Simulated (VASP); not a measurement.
# LuRu3C (Pm-3m) in VASP: notebook

The runs below take LuRu3C through single point, with PBEsol+D4.

Program: VASP 6.6.1. These are calculated values, not measurements. Logs are shortened: lines on timing, memory, paths and dates and some standing lists are left out, and cuts for length are marked.

## (1) The crystal as given

It takes space group Pm-3m (No. 221, cubic). Conventional cell: a = 4.102 Å, b = 4.102 Å, c = 4.102 Å, α = 90.00°, β = 90.00°, γ = 90.00°. Around Lu (site symmetry m-3m) lie 12 Ru at 2.90 Å. Ru (site symmetry 4/mmm) has 2 C at 2.05 Å as nearest neighbours. C (site symmetry m-3m) has 6 Ru at 2.05 Å as nearest neighbours.

The cell comes from a database or a generator and needn't be the stable form of this composition.

## (2) Single point, PBEsol+D4

INCAR

```
ALGO = Normal ; EDIFF = 1E-6
ENCUT = 520 ; GGA = PS
ISIF = 2 ; ISMEAR = -1
IVDW = 13 ; LASPH = True
LCHARG = True ; LELF = True
LREAL = False ; LVHAR = True
LWAVE = False ; NBANDS = 44
NELM = 100 ; PREC = Accurate
SIGMA = 0.1
```

KPOINTS

```
k-points
0
Gamma
  7 7 7
```

POSCAR

```
LuRu3C
1.0
    4.1025000000      0.0000000000      0.0000000000
    0.0000000000      4.1025000000      0.0000000000
    0.0000000000      0.0000000000      4.1025000000
Lu Ru C
1 3 1
Direct
    0.5000000000      0.5000000000      0.5000000000
    0.5000000000      0.0000000000      0.0000000000
    0.0000000000      0.5000000000      0.0000000000
    0.0000000000      0.0000000000      0.5000000000
    0.0000000000      0.0000000000      0.0000000000
```

Potentials or basis: VASP PAW PBE potentials, release 64 (Lu, Ru_pv, C).

Launch:

```bash
$ cat potpaw_PBE.64/Lu/POTCAR potpaw_PBE.64/Ru_pv/POTCAR potpaw_PBE.64/C/POTCAR > POTCAR
$ mpirun -np 1 vasp_std > vasp.out
```

OUTCAR:

```text
EDIFF = 1E-6
   ENCUT = 520
   GGA = PS
   ISIF = 2
   ISMEAR = -1
   IVDW = 13
   LASPH = True
   LREAL = False
   NELM = 100
   PREC = Accurate

 ion  position               nearest neighbor table
   1  0.500  0.500  0.500-   2 2.90   3 2.90   4 2.90   2 2.90   3 2.90   2 2.90   4 2.90   2 2.90
                             3 2.90   4 2.90   3 2.90   4 2.90
   2  0.500  0.000  0.000-   5 2.05   5 2.05   4 2.90   1 2.90   1 2.90   4 2.90   1 2.90   3 2.90
                             1 2.90   3 2.90   4 2.90   3 2.90   4 2.90   3 2.90
   3  0.000  0.500  0.000-   5 2.05   5 2.05   4 2.90   1 2.90   1 2.90   4 2.90   2 2.90   4 2.90
                             2 2.90   4 2.90   1 2.90   2 2.90   1 2.90   2 2.90
   4  0.000  0.000  0.500-   5 2.05   5 2.05   3 2.90   1 2.90   2 2.90   3 2.90   2 2.90   1 2.90
                             3 2.90   3 2.90   1 2.90   2 2.90   2 2.90   1 2.90
   5  0.000  0.000  0.000-   2 2.05   3 2.05   4 2.05   4 2.05   3 2.05   2 2.05

  LATTYP: Found a simple cubic cell.
 ALAT       =     4.1025000000

  Lattice vectors:

 A1 = (   4.1025000000,   0.0000000000,   0.0000000000)
 A2 = (   0.0000000000,   4.1025000000,   0.0000000000)
 A3 = (   0.0000000000,   0.0000000000,   4.1025000000)

Analysis of symmetry for initial positions (statically):
=====================================================================
 Subroutine PRICEL returns:
 Original cell was already a primitive cell.

 Routine SETGRP: Setting up the symmetry group for a
 simple cubic supercell.

 Subroutine GETGRP returns: Found 48 space group operations
 (whereof 48 operations were pure point group operations)
 out of a pool of 48 trial point group operations.

The static configuration has the point symmetry O_h .

Analysis of symmetry for dynamics (positions and initial velocities):
=====================================================================
 Subroutine PRICEL returns:
 Original cell was already a primitive cell.

 Routine SETGRP: Setting up the symmetry group for a
 simple cubic supercell.

 Subroutine GETGRP returns: Found 48 space group operations
 (whereof 48 operations were pure point group operations)
 out of a pool of 48 trial point group operations.

The dynamic configuration has the point symmetry O_h .

 Subroutine INISYM returns: Found 48 space group operations
 (whereof 48 operations are pure point group operations),
[... 96 lines left out ...]
   NELM   =    100;   NELMIN=  2; NELMDL= -5     # of ELM steps
   EDIFF  = 0.1E-05   stopping-criterion for ELM
   LREAL  =      F    real-space projection
   EDIFFG = 0.1E-04   stopping-criterion for IOM
   NSW    =      0    number of steps for IOM
   IBRION =     -1    ionic relax: 0-MD 1-quasi-New 2-CG
   NFREE  =      0    steps in history (QN), initial steepest desc. (CG)
   ISIF   =      2    stress and relaxation
   ISYM   =      2    0-nonsym 1-usesym 2-fastsym
   POTIM  = 0.5000    time-step for ionic-motion
   TEBEG  =    0.0;   TEEND  =   0.0 temperature during run
   PSTRESS=    0.0 pullay stress
   NELECT =      71.0000    total number of electrons
   NUPDOWN=      -1.0000    fix difference up-down
   EMIN   =  10.00;   EMAX   =-10.00  energy-range for DOS
   EFERMI =   0.00;   METHOD = LEGACY
   ISMEAR =    -1;   SIGMA  =   0.10  broadening in eV -4-tet -1-fermi 0-gaus
   EFERMI_NEDOS =   21; number of points for ismear=-14 and -15
   IALGO  =     38    algorithm
   IMIX   =      4    mixing-type and parameters
     AMIX     =   0.40;   BMIX     =  1.00
     AMIX_MAG =   1.60;   BMIX_MAG =  1.00
  volume/ion in A,a.u.               =      13.81        93.19
  Fermi-wavevector in a.u.,A,eV,Ry     =   1.652389  3.122563 37.149214  2.730390
  Thomas-Fermi vector in A             =   2.741007
   LORBIT       =      0    0 simple, 1 ext, 2 COOP (PROOUT), +10 PAW based schemes
   GGA     = PS    functional components
   LHFCALC =     F    Hartree Fock is set to
   AEXX    =    0.0000 exact exchange contribution
   IVDW    =    13    specifies the selected vdW correction
   LEPSILON=     F    determine dielectric tensor
   LRPA    =     F    only Hartree local field effects (RPA)
 non-spin polarized calculation
  energy-cutoff  :      520.00
  volume of cell :       69.05
 maximum number of plane-waves:      1875
 NGX is ok and might be reduce to    32
   NGX = 15   NGY = 15   NGZ = 15

 number of electron      71.0000042 magnetization

 Free energy of the ion-electron system (eV)
  ---------------------------------------------------
  ext. energy  EPLUGINS =         0.00000000
  ---------------------------------------------------
  free energy    TOTEN  =       -46.39790953 eV

  energy without entropy =      -46.28911985  energy(sigma->0) =      -46.34351469

 E-fermi :   8.7054     XC(G=0): -13.5043

 val. band max:        8.6923605570   @ k =   0.4286   0.4286   0.0000
 cond. band min:       8.7771700451   @ k =   0.4286   0.1429   0.0000
 fundamental gap:      0.0848094881
 Fermi energy:         8.7054041801

 k-point     1 :       0.0000    0.0000    0.0000
  band No.  band energies     occupation
      1     -45.9370      2.00000
      2     -34.0225      2.00000
      3     -34.0225      2.00000
      4     -34.0225      2.00000
      5     -33.4072      2.00000
      6     -33.4072      2.00000
[... 929 lines left out ...]
     43      15.5582      0.00000
     44      15.5582      0.00000

------------------------ aborting loop because EDIFF is reached ----------------------------------------

  DFT-D4 for vdW energy calculation

  Edisp (eV):   -1.15071

  FORCE on cell =-STRESS in cart. coord.  units (eV):
  Direction    XX          YY          ZZ          XY          YZ          ZX
  --------------------------------------------------------------------------------------
  -------------------------------------------------------------------------------------
  Total      -2.56739    -2.56739    -2.56739    -0.00000    -0.00000     0.00000
  in kB     -59.57393   -59.57393   -59.57393    -0.00000    -0.00000     0.00000
  external pressure =      -59.57 kB  Pullay stress =        0.00 kB

 VOLUME and BASIS-vectors are now :
 -----------------------------------------------------------------------------
  energy-cutoff  :      520.00
  volume of cell :       69.05
      direct lattice vectors                 reciprocal lattice vectors
     4.102500000  0.000000000  0.000000000     0.243753809  0.000000000  0.000000000
     0.000000000  4.102500000  0.000000000     0.000000000  0.243753809  0.000000000
     0.000000000  0.000000000  4.102500000     0.000000000  0.000000000  0.243753809

 POSITION                                       TOTAL-FORCE (eV/Angst)
 -----------------------------------------------------------------------------------
      2.05125      2.05125      2.05125         0.000000      0.000000      0.000000
      2.05125      0.00000      0.00000         0.000000      0.000000      0.000000
      0.00000      2.05125      0.00000         0.000000      0.000000      0.000000
      0.00000      0.00000      2.05125         0.000000      0.000000      0.000000
      0.00000      0.00000      0.00000         0.000000      0.000000      0.000000
 -----------------------------------------------------------------------------------
    total drift:                                0.000000      0.000000     -0.000000

  FREE ENERGIE OF THE ION-ELECTRON SYSTEM (eV)
  ---------------------------------------------------
  free  energy   TOTEN  =       -47.5486229788 eV

  energy  without entropy=      -47.4398333072  energy(sigma->0) =      -47.49422814
```

OSZICAR:

```text
N       E                     dE             d eps       ncg     rms          rms(c)
DAV:   1     0.676163615820E+03    0.67616E+03   -0.36416E+04  2764   0.451E+03
DAV:   2     0.206082250617E+02   -0.65556E+03   -0.63373E+03  2184   0.831E+02
DAV:   3    -0.449095981970E+02   -0.65518E+02   -0.62322E+02  2196   0.156E+02
DAV:   4    -0.505180487151E+02   -0.56085E+01   -0.55352E+01  2728   0.391E+01
DAV:   5    -0.506956512920E+02   -0.17760E+00   -0.17719E+00  2460   0.572E+00    0.316E+01
DAV:   6    -0.469262091596E+02    0.37694E+01   -0.27445E+01  2268   0.416E+01    0.669E+00
DAV:   7    -0.464177838632E+02    0.50843E+00   -0.31354E+00  2592   0.494E+01    0.585E+00
DAV:   8    -0.464093780938E+02    0.84058E-02   -0.61533E-01  2408   0.416E+00    0.189E+00
DAV:   9    -0.463972457831E+02    0.12132E-01   -0.61217E-02  2540   0.284E+00    0.325E-01
DAV:  10    -0.463978495839E+02   -0.60380E-03   -0.56349E-03  2496   0.431E-01    0.120E-01
DAV:  11    -0.463979180767E+02   -0.68493E-04   -0.44355E-04  2524   0.133E-01    0.355E-02
DAV:  12    -0.463979127162E+02    0.53605E-05   -0.38491E-05  2728   0.778E-02    0.188E-02
DAV:  13    -0.463979097603E+02    0.29559E-05   -0.12677E-05  2428   0.332E-02    0.684E-03
DAV:  14    -0.463979095255E+02    0.23482E-06   -0.96302E-07  1232   0.130E-02
   1 F= -.47548623E+02 E0= -.47494228E+02  d E =-.108790E+00
```

Run time: 71 s. Hardware: 1 thread of AMD EPYC 7R13 (Zen 3), shared host; peak memory 0.19 GiB.

What came out:

```
Free energy                : -47.5486 eV
Pressure                   : -6.0 GPa
Band gap on the k mesh     : none (metal or under the smearing width)
Dispersion energy per atom : -0.230 eV
```

Levels at points of the mesh, in eV from the Fermi level:
```tsv
k point	band 31	band 32	band 33	band 34	band 35	band 36	band 37	band 38	band 39	band 40
(0.00, 0.00, 0.00)	-1.25	-1.25	-1.25	-0.48	-0.48	1.33	1.40	1.40	1.40	4.98
```

Caveat: the PAW data sets were made with another functional, which shifts forces and pressure a little; pairwise dispersion overbinds metals, which lowers pressure and volume.

## (3) Single point, PBEsol+D4

INCAR

```
PREC = Accurate ; ENCUT = 520
EDIFF = 1E-6 ; ISMEAR = -1
SIGMA = 0.1 ; LREAL = False
LASPH = True ; NELM = 100
ALGO = Normal ; ISIF = 2
LWAVE = False ; LCHARG = False
GGA = PS ; IVDW = 13
NBANDS = 44
```

KPOINTS

```
Automatic mesh
0
Gamma
  6 6 6
```

POSCAR is that of step 2.

Potentials or basis: VASP PAW PBE potentials, release 64 (Lu, Ru_pv, C).

Launch:

```bash
$ cat potpaw_PBE.64/Lu/POTCAR potpaw_PBE.64/Ru_pv/POTCAR potpaw_PBE.64/C/POTCAR > POTCAR
$ mpirun -np 1 vasp_std > vasp.out
```

It took 54 s on 1 thread of AMD EPYC 7R13 (Zen 3), shared host; peak memory 0.19 GiB.

It converged, with:

| Property | Result |
| --- | --- |
| Free energy | -47.5403 eV |
| Pressure | -5.8 GPa |
| Band gap on the k mesh | none (metal or under the smearing width) |
| Dispersion energy per atom | -0.230 eV |

Levels at points of the mesh, in eV from the Fermi level:
```tsv
k point	band 33	band 34	band 35	band 36	band 37	band 38
(0.00, 0.00, 0.00)	-1.22	-0.46	-0.46	1.35	1.42	1.42
(0.50, 0.00, 0.00)	-0.52	-0.41	-0.41	0.05	1.43	1.71
(0.50, 0.50, 0.00)	-1.81	-0.81	-0.42	-0.29	0.07	2.49
(0.50, 0.50, 0.50)	-0.57	1.18	1.18	1.18	1.56	1.56
```

Caveat: the PAW data sets were made with another functional, which shifts forces and pressure a little; pairwise dispersion overbinds metals, which lowers pressure and volume.

(Continued in part 2 of 2.)
